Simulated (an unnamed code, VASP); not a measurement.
**Sr3SnO in two plane-wave programs**

One calculation is typed for both programs; each brings its own data sets and cutoff. How far apart do they land? The cell comes out of the VASP series on this material, whose earlier steps may have relaxed, scaled or displaced it; both programs get it as it stands.

Method: plane waves, with VASP 6.6.1 beside it; relaxation of cell and atoms at LDA, in the unnamed code.

## (1) The structure

It takes space group Pm-3m (No. 221, cubic). Conventional cell: a = 5.033 Å, b = 5.033 Å, c = 5.033 Å, α = 90.00°, β = 90.00°, γ = 90.00°. Nearest to Sn lie 12 Sr at 3.56 Å. Nearest to Sr lie 2 O at 2.52 Å. Nearest to O lie 6 Sr at 2.52 Å. Farther neighbours and most contacts between anions are not listed.

As a file:

```cif
data_structure
_symmetry_space_group_name_H-M 'Pm-3m'
_symmetry_Int_Tables_number 221
_cell_length_a 5.0335
_cell_length_b 5.0335
_cell_length_c 5.0335
_cell_angle_alpha 90.000
_cell_angle_beta 90.000
_cell_angle_gamma 90.000
_cell_volume 127.53
loop_
_atom_site_label
_atom_site_type_symbol
_atom_site_symmetry_multiplicity
_atom_site_Wyckoff_symbol
_atom_site_fract_x
_atom_site_fract_y
_atom_site_fract_z
_atom_site_occupancy
Sn1 Sn 1 a 0.00000 0.00000 0.00000 1
Sr1 Sr 3 c 0.50000 0.50000 0.00000 1
O1 O 1 b 0.50000 0.50000 0.50000 1
```

## (2) VASP: relaxation of cell and atoms, LDA

The relaxed volume is the usual yardstick between codes: its relative difference is about their pressure difference at one cell divided by the bulk modulus.

Lines of VASP's logs that name or quote its potential files are left out.

Contents of INCAR:

```
SYSTEM = Sr3SnO
PREC = Accurate
ENCUT = 520
EDIFF = 1E-06
NELM = 100
ISMEAR = 1
SIGMA = 0.15
LREAL = .FALSE.
ALGO = Normal
GGA = CA
NBANDS = 31
LORBIT = 11
LWAVE = .FALSE.
LCHARG = .FALSE.
KPAR = 8
IBRION = 2
NSW = 50
ISIF = 3
EDIFFG = -0.006
```

Contents of POSCAR:

```
Sr3SnO
1.0
    5.0334964805      0.0000000000      0.0000000000
    0.0000000000      5.0334964805      0.0000000000
    0.0000000000      0.0000000000      5.0334964805
Sn Sr O
1 3 1
Direct
    0.0000000000      0.0000000000      0.0000000000
    0.5000000000      0.5000000000      0.0000000000
    0.0000000000      0.5000000000      0.5000000000
    0.5000000000      0.0000000000      0.5000000000
    0.5000000000      0.5000000000      0.5000000000
```

Contents of KPOINTS:

```
Automatic mesh
0
Gamma
6 6 6
0 0 0
```

Potentials, in the order of the species: Sn_d, Sr_sv and O (LDA family, release 64).

Command:

```console
mpirun -np 8 vasp_std
```

Numbers of over 12 decimals in the logs are rounded to 6 here.

Log:

```text
[banner, memory and clock lines left out]
running    8 mpi-ranks, on    1 nodes
 distrk:  each k-point on    1 cores,    8 groups
 distr:  one band on    1 cores,    1 groups

 POSCAR found type information on POSCAR SnSrO
 POSCAR found :  3 types and       5 ions
|                                                                             |
|           W    W    AA    RRRRR   N    N  II  N    N   GGGG   !!!           |
|           W    W   A  A   R    R  NN   N  II  NN   N  G    G  !!!           |
|           W    W  A    A  R    R  N N  N  II  N N  N  G       !!!           |
|           W WW W  AAAAAA  RRRRR   N  N N  II  N  N N  G  GGG   !            |
|           WW  WW  A    A  R   R   N   NN  II  N   NN  G    G                |
|           W    W  A    A  R    R  N    N  II  N    N   GGGG   !!!           |
|                                                                             |
|     For optimal performance we recommend to set                             |
|       NCORE = 2 up to number-of-cores-per-socket                            |
|     NCORE specifies how many cores store one orbital (NPAR=cpu/NCORE).      |
|     This setting can greatly improve the performance of VASP for DFT.       |
|     The default, NCORE=1 might be grossly inefficient on modern             |
|     multi-core architectures or massively parallel machines. Do your        |
|     Unfortunately you need to use the default for GW and RPA                |
|     calculations (for HF NCORE is supported but not extensively tested      |
|     yet).                                                                   |
|                                                                             |

 LDA part: xc-table for (Slater(with rela. corr.)+CA(PZ))
 , standard interpolation
 POSCAR, INCAR and KPOINTS ok, starting setup
 FFT: planning ... GRIDC
 FFT: planning ... GRID_SOFT
 FFT: planning ... GRID
 WAVECAR not read
 entering main loop
       N       E                     dE             d eps       ncg     rms          rms(c)
DAV:   1     0.492407824960E+03    0.49241E+03   -0.23981E+04  1240   0.176E+03
DAV:   2     0.394649717024E+02   -0.45294E+03   -0.43648E+03  1293   0.479E+02
DAV:   3    -0.227534327842E+02   -0.62218E+02   -0.60963E+02  1787   0.154E+02
DAV:   4    -0.267262090125E+02   -0.39728E+01   -0.39483E+01  1729   0.333E+01
DAV:   5    -0.269895163183E+02   -0.26331E+00   -0.26309E+00  2118   0.771E+00    0.308E+01
DAV:   6    -0.242799064834E+02    0.27096E+01   -0.16224E+01  1490   0.140E+01    0.272E+01
DAV:   7    -0.241622192334E+02    0.11769E+00   -0.16241E+00  1718   0.563E+00    0.139E+01
DAV:   8    -0.241016790921E+02    0.60540E-01   -0.23230E-01  1814   0.294E+00    0.117E+00
DAV:   9    -0.241005607322E+02    0.11184E-02   -0.39531E-02  1937   0.748E-01    0.310E-01
DAV:  10    -0.241009436035E+02   -0.38287E-03   -0.70033E-03  1476   0.416E-01    0.178E-01
DAV:  11    -0.241008150035E+02    0.12860E-03   -0.11252E-03  1553   0.134E-01    0.359E-02
DAV:  12    -0.241008222526E+02   -0.72491E-05   -0.13220E-04  1750   0.528E-02    0.141E-02
DAV:  13    -0.241008200849E+02    0.21677E-05   -0.14146E-05  1475   0.148E-02    0.752E-03
DAV:  14    -0.241008201274E+02   -0.42478E-07   -0.15401E-06  1179   0.601E-03
   1 F= -.24100820E+02 E0= -.24100976E+02  d E =-.241008E+02
 curvature:   0.00 expect dE= 0.000E+00 dE for cont linesearch  0.000E+00
 trial: gam= 0.00000 g(F)=  0.000E+00 g(S)=  0.150E-05 ort = 0.000E+00 (trialstep = 0.100E+01)
 search vector abs. value=  0.150E-05
 reached required accuracy - stopping structural energy minimisation
```

Hardware: 8 MPI ranks of Intel Xeon Platinum 8259CL at 2.50GHz (Skylake/Cascade Lake), shared host.

OUTCAR, selected parts (step 2):

```text
ion  position               nearest neighbor table
   1  0.000  0.000  0.000-   2 3.56   3 3.56   4 3.56   3 3.56   4 3.56   2 3.56   3 3.56   3 3.56
                             2 3.56   4 3.56   4 3.56   2 3.56
   2  0.500  0.500  0.000-   5 2.52   5 2.52   4 3.56   1 3.56   3 3.56   4 3.56   3 3.56   1 3.56
                             4 3.56   4 3.56   1 3.56   3 3.56   3 3.56   1 3.56
   3  0.000  0.500  0.500-   5 2.52   5 2.52   4 3.56   1 3.56   1 3.56   2 3.56   1 3.56   4 3.56
                             1 3.56   2 3.56   4 3.56   2 3.56   2 3.56   4 3.56
   4  0.500  0.000  0.500-   5 2.52   5 2.52   3 3.56   1 3.56   1 3.56   2 3.56   2 3.56   3 3.56
                             2 3.56   2 3.56   1 3.56   3 3.56   1 3.56   3 3.56
   5  0.500  0.500  0.500-   2 2.52   3 2.52   4 2.52   2 2.52   4 2.52   3 2.52

  LATTYP: Found a simple cubic cell.
 ALAT       =     5.0334964805

 Subroutine GETGRP returns: Found 48 space group operations
 (whereof 48 operations were pure point group operations)

The static configuration has the point symmetry O_h .

 Found     20 irreducible k-points:

   k-points           NKPTS =     20   k-points in BZ     NKDIM =     20   number of bands    NBANDS=     31

   dimension x,y,z NGX =    40 NGY =   40 NGZ =   40
   dimension x,y,z NGXF=    80 NGYF=   80 NGZF=   80

   ENCUT  =  520.0 eV  38.22 Ry    6.18 a.u.   9.36  9.36  9.36*2*pi/ulx,y,z

   NELECT =      50.0000    total number of electrons

 k-points in reciprocal lattice and weights: Automatic mesh
   0.00000000  0.00000000  0.00000000       0.005
   0.16666667  0.00000000  0.00000000       0.028
   0.33333333  0.00000000  0.00000000       0.028
   0.50000000  0.00000000  0.00000000       0.014
   0.16666667  0.16666667  0.00000000       0.056
   0.33333333  0.16666667  0.00000000       0.111
   0.50000000  0.16666667  0.00000000       0.056
   0.33333333  0.33333333  0.00000000       0.056
   0.50000000  0.33333333  0.00000000       0.056
[...]
0.50000000  0.50000000  0.33333333       0.028
   0.50000000  0.50000000  0.50000000       0.005

 average (electrostatic) potential at core
       1-101.2059       2 -36.7496       3 -36.7496       4 -36.7496       5 -72.1836

 E-fermi :   4.4632

 k-point     1 :       0.0000    0.0000    0.0000
  band No.  band energies     occupation
    ...
     20       0.9481      2.00000
     21       0.9481      2.00000
     22       0.9481      2.00000
     23       4.2881      2.06984
     24       4.2881      2.06984
     25       4.7130     -0.04018
     26       4.7130     -0.04018
     27       4.7130     -0.04018
     28       4.9497     -0.00004
     29       4.9497     -0.00004
    ...

 k-point     2 :       0.1667    0.0000    0.0000
  band No.  band energies     occupation
    ...
     21       0.9092      2.00000
     22       0.9092      2.00000
     23       3.2013      2.00000
     24       4.1955      2.03003
     25       4.1955      2.03003
     26       4.5355      0.27982
     27       5.0472     -0.00000
     28       5.1724     -0.00000
     29       5.6843     -0.00000
     30       5.6843     -0.00000
    ...

 k-point     3 :       0.3333    0.0000    0.0000
  band No.  band energies     occupation
    ...
     21       0.8367      2.00000
     22       0.8367      2.00000
     23       2.0315      2.00000
     24       3.7965      2.00000
     25       3.7965      2.00000
     26       5.1839     -0.00000
     27       5.2894     -0.00000
     28       5.9187     -0.00000
     29       6.7493     -0.00000
     30       6.7493     -0.00000
    ...

  Total        0.0072042      0.0072042      0.0072042     -0.0000000     -0.0000000      0.0000000
  in kB        0.0905086      0.0905086      0.0905086     -0.0000000     -0.0000000      0.0000000
  external PRESSURE =       0.0905086 kB  Pullay stress =       0.0000000 kB

  energy-cutoff  :      520.00
  volume of cell :      127.53
      direct lattice vectors                 reciprocal lattice vectors
     5.033496481  0.000000000  0.000000000     0.198669057  0.000000000  0.000000000
     0.000000000  5.033496481  0.000000000     0.000000000  0.198669057  0.000000000
     0.000000000  0.000000000  5.033496481     0.000000000  0.000000000  0.198669057

 POSITION                                       TOTAL-FORCE (eV/Angst)
 -----------------------------------------------------------------------------------
      0.00000      0.00000      0.00000         0.000000      0.000000      0.000000
      2.51675      2.51675      0.00000         0.000000      0.000000      0.000000
      0.00000      2.51675      2.51675         0.000000      0.000000      0.000000
      2.51675      0.00000      2.51675         0.000000      0.000000      0.000000
      2.51675      2.51675      2.51675         0.000000      0.000000      0.000000
 -----------------------------------------------------------------------------------
    total drift:                                0.000000      0.000000     -0.000000

  FREE ENERGIE OF THE ION-ELECTRON SYSTEM (eV)
  ---------------------------------------------------
  free  energy   TOTEN  =       -24.1008201274 eV

  energy  without entropy=      -24.1012887177  energy(sigma->0) =      -24.10097632

 reached required accuracy - stopping structural energy minimisation

 total charge
# of ion       s       p       d       tot
------------------------------------------
    1        1.138   1.328   9.912  12.378
    2        2.030   5.774   0.266   8.070
    3        2.030   5.774   0.266   8.070
    4        2.030   5.774   0.266   8.070
    5        1.544   3.420   0.000   4.964
--------------------------------------------------
tot          8.773  22.069  10.709  41.551

[... 3 further parts left out ...]
```

CONTCAR:

```
Sr3SnO
   1.00000000000000
     5.0334964805000002    0.0000000000000000    0.0000000000000000
     0.0000000000000000    5.0334964805000002    0.0000000000000000
     0.0000000000000000    0.0000000000000000    5.0334964805000002
  Sn              Sr              O
     1     3     1
Direct
     0.0000000000000000    0.0000000000000000    0.0000000000000000
     0.5000000000000000    0.5000000000000000    0.0000000000000000
     0.0000000000000000    0.5000000000000000    0.5000000000000000
     0.5000000000000000    0.0000000000000000    0.5000000000000000
     0.5000000000000000    0.5000000000000000    0.5000000000000000
```

The k-mesh is coarse for a metal. The run keeps the 48 symmetry operations of its start, so it cannot find a distortion of lower symmetry.

(Part 1 of 2 ends here.)

[Lines on the potential files, build, host, timing and source positions are cut from VASP's logs without a mark.]

[Logs are printed without paths, hosts, clocks, repeated set-up lines and the standing remarks that a program may print on its own settings, such as how far it seeks lower states.]

[Hosts, paths, dates, database ids (printed as entryN), source tags and the programs' standing remarks are cut or masked in the printed files.]
